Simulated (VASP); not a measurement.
# YPd3 (Pm-3m) in VASP: notebook, part 2 of 2

VASP 6.6.1. The steps go on from the part before.

## 3. Single point, r2SCAN

This run uses another cell than the first one, of 17.53 Å³/atom.

The input, POSCAR:

```
YPd3
1.0
    4.1235537600      0.0000000000      0.0000000000
    0.0000000000      4.1235537600      0.0000000000
    0.0000000000      0.0000000000      4.1235537600
Y Pd
1 3
Direct
    0.0000000000      0.0000000000      0.0000000000
    0.0000000000      0.5000000000      0.5000000000
    0.5000000000      0.0000000000      0.5000000000
    0.5000000000      0.5000000000      0.0000000000
```

The input, INCAR.step1:

```
SYSTEM = YPd3
  PREC = Accurate
  ENCUT = 520
  ISMEAR = -1
  SIGMA = 0.1
  LREAL = .FALSE.
  LASPH = .TRUE.
  NELM = 100
  NBANDS = 28
  GGA = PE
  ALGO = Normal
  EDIFF = 1E-4
  LWAVE = .TRUE.
  LCHARG = .FALSE.
```

The input, INCAR.step2:

```
SYSTEM = YPd3
  PREC = Accurate
  ENCUT = 520
  EDIFF = 1E-6
  ISMEAR = -1
  SIGMA = 0.1
  LREAL = .FALSE.
  LASPH = .TRUE.
  NELM = 100
  ALGO = Normal
  ISIF = 2
  LWAVE = .FALSE.
  LCHARG = .TRUE.
  METAGGA = R2SCAN
  LMIXTAU = .TRUE.
  LELF = .TRUE.
  LVHAR = .TRUE.
  NBANDS = 28
  ISTART = 1
```

The input, KPOINTS:

```
regular mesh
0
G
  8 8 8
  0 0 0
```

Potentials or basis: VASP PAW PBE potentials, release 64 (Y_sv, Pd).

Launch:

```
> cat potpaw_PBE.64/Y_sv/POTCAR potpaw_PBE.64/Pd/POTCAR > POTCAR
> cp INCAR.step1 INCAR
> mpirun -np 1 vasp_std > vasp.out
> cp INCAR.step2 INCAR
> mpirun -np 1 vasp_std > vasp.out
```

OUTCAR:

```text
SYSTEM = YPd3
   PREC = Accurate
   ENCUT = 520
   EDIFF = 1E-6
   ISMEAR = -1
   LREAL = .FALSE.
   LASPH = .TRUE.
   NELM = 100
   ISIF = 2
   METAGGA = R2SCAN
   ISTART = 1

 ion  position               nearest neighbor table
   1  0.000  0.000  0.000-   2 2.92   3 2.92   4 2.92   2 2.92   3 2.92   2 2.92   4 2.92   2 2.92
                             3 2.92   4 2.92   3 2.92   4 2.92
   2  0.000  0.500  0.500-   1 2.92   3 2.92   4 2.92   1 2.92   4 2.92   1 2.92   3 2.92   1 2.92
                             3 2.92   4 2.92   4 2.92   3 2.92
   3  0.500  0.000  0.500-   1 2.92   2 2.92   4 2.92   1 2.92   4 2.92   2 2.92   4 2.92   4 2.92
                             1 2.92   2 2.92   1 2.92   2 2.92
   4  0.500  0.500  0.000-   1 2.92   2 2.92   3 2.92   2 2.92   3 2.92   1 2.92   3 2.92   3 2.92
                             1 2.92   2 2.92   2 2.92   1 2.92

  LATTYP: Found a simple cubic cell.
 ALAT       =     4.1235537600

  Lattice vectors:

 A1 = (   4.1235537600,   0.0000000000,   0.0000000000)
 A2 = (   0.0000000000,   4.1235537600,   0.0000000000)
 A3 = (   0.0000000000,   0.0000000000,   4.1235537600)

Analysis of symmetry for initial positions (statically):
=====================================================================
 Subroutine PRICEL returns:
 Original cell was already a primitive cell.

 Routine SETGRP: Setting up the symmetry group for a
 simple cubic supercell.

 Subroutine GETGRP returns: Found 48 space group operations
 (whereof 48 operations were pure point group operations)
 out of a pool of 48 trial point group operations.

The static configuration has the point symmetry O_h .

Analysis of symmetry for dynamics (positions and initial velocities):
=====================================================================
 Subroutine PRICEL returns:
 Original cell was already a primitive cell.

[... 122 lines left out ...]
   NELECT =      41.0000    total number of electrons
   NUPDOWN=      -1.0000    fix difference up-down
   EMIN   =  10.00;   EMAX   =-10.00  energy-range for DOS
   EFERMI =   0.00;   METHOD = LEGACY
   ISMEAR =    -1;   SIGMA  =   0.10  broadening in eV -4-tet -1-fermi 0-gaus
   EFERMI_NEDOS =   21; number of points for ismear=-14 and -15
   IALGO  =     38    algorithm
   IMIX   =      4    mixing-type and parameters
     AMIX     =   0.40;   BMIX     =  1.00
     AMIX_MAG =   1.60;   BMIX_MAG =  1.00
  volume/ion in A,a.u.               =      17.53       118.29
  Fermi-wavevector in a.u.,A,eV,Ry     =   1.368982  2.587001 25.498844  1.874112
  Thomas-Fermi vector in A             =   2.494898
   LORBIT       =      0    0 simple, 1 ext, 2 COOP (PROOUT), +10 PAW based schemes
   METAGGA = R2SCAN    functional components
   LHFCALC =     F    Hartree Fock is set to
   AEXX    =    0.0000 exact exchange contribution
   IVDW    =     0    specifies the selected vdW correction
   LEPSILON=     F    determine dielectric tensor
   LRPA    =     F    only Hartree local field effects (RPA)
 non-spin polarized calculation
  energy-cutoff  :      520.00
  volume of cell :       70.12
 maximum number of plane-waves:      1924
 NGX is ok and might be reduce to    32
   NGX = 15   NGY = 15   NGZ = 15

 number of electron      41.0000009 magnetization

 Free energy of the ion-electron system (eV)
  ---------------------------------------------------
  ext. energy  EPLUGINS =         0.00000000
  ---------------------------------------------------
  free energy    TOTEN  =       -92.73151676 eV

  energy without entropy =      -92.67986377  energy(sigma->0) =      -92.70569027

 E-fermi :   7.4210     XC(G=0): -13.0102

 val. band max:        7.3187348618   @ k =   0.5000   0.0000   0.0000
 cond. band min:       7.5256042750   @ k =   0.5000   0.3750   0.2500
 fundamental gap:      0.2068694132
 Fermi energy:         7.4209600788

 k-point     1 :       0.0000    0.0000    0.0000
  band No.  band energies     occupation
      1     -36.0091      2.00000
      2     -15.3762      2.00000
      3     -15.3762      2.00000
      4     -15.3762      2.00000
      5       1.1319      2.00000
      6       2.6296      2.00000
[... 733 lines left out ...]
     27      14.1508      0.00000
     28      14.1784      0.00000

 [... further k-points ...]
[... 5 lines left out ...]
  --------------------------------------------------------------------------------------
  -------------------------------------------------------------------------------------
  Total       -1.0263296     -1.0263296     -1.0263296      0.0000000      0.0000000      0.0000000
  in kB      -23.4521394    -23.4521394    -23.4521394      0.0000000      0.0000000      0.0000000
  external PRESSURE =     -23.4521394 kB  Pullay stress =       0.0000000 kB

 VOLUME and BASIS-vectors are now :
 -----------------------------------------------------------------------------
  energy-cutoff  :      520.00
  volume of cell :       70.12
      direct lattice vectors                 reciprocal lattice vectors
     4.123553760  0.000000000  0.000000000     0.242509267  0.000000000  0.000000000
     0.000000000  4.123553760  0.000000000     0.000000000  0.242509267  0.000000000
     0.000000000  0.000000000  4.123553760     0.000000000  0.000000000  0.242509267

 POSITION                                       TOTAL-FORCE (eV/Angst)
 -----------------------------------------------------------------------------------
      0.00000      0.00000      0.00000         0.000000      0.000000      0.000000
      0.00000      2.06178      2.06178         0.000000      0.000000      0.000000
      2.06178      0.00000      2.06178         0.000000      0.000000      0.000000
      2.06178      2.06178      0.00000         0.000000      0.000000      0.000000
 -----------------------------------------------------------------------------------
    total drift:                                0.000000     -0.000000     -0.000000

  FREE ENERGIE OF THE ION-ELECTRON SYSTEM (eV)
  ---------------------------------------------------
  free  energy   TOTEN  =       -92.7315167636 eV

  energy  without entropy=      -92.6798637749  energy(sigma->0) =      -92.70569027
```

Wall time 2.8 min (1 thread of Intel Xeon Platinum 8259CL at 2.50GHz (Skylake/Cascade Lake), shared host); peak memory 0.23 GiB.

What came out:

```
Free energy            : -92.7315 eV
Pressure               : -2.3 GPa
Band gap on the k mesh : zero (an odd number of electrons rules out a gap without spin polarisation)
```

Caveat: the PAW data sets were made with another functional, which shifts forces and pressure a little.
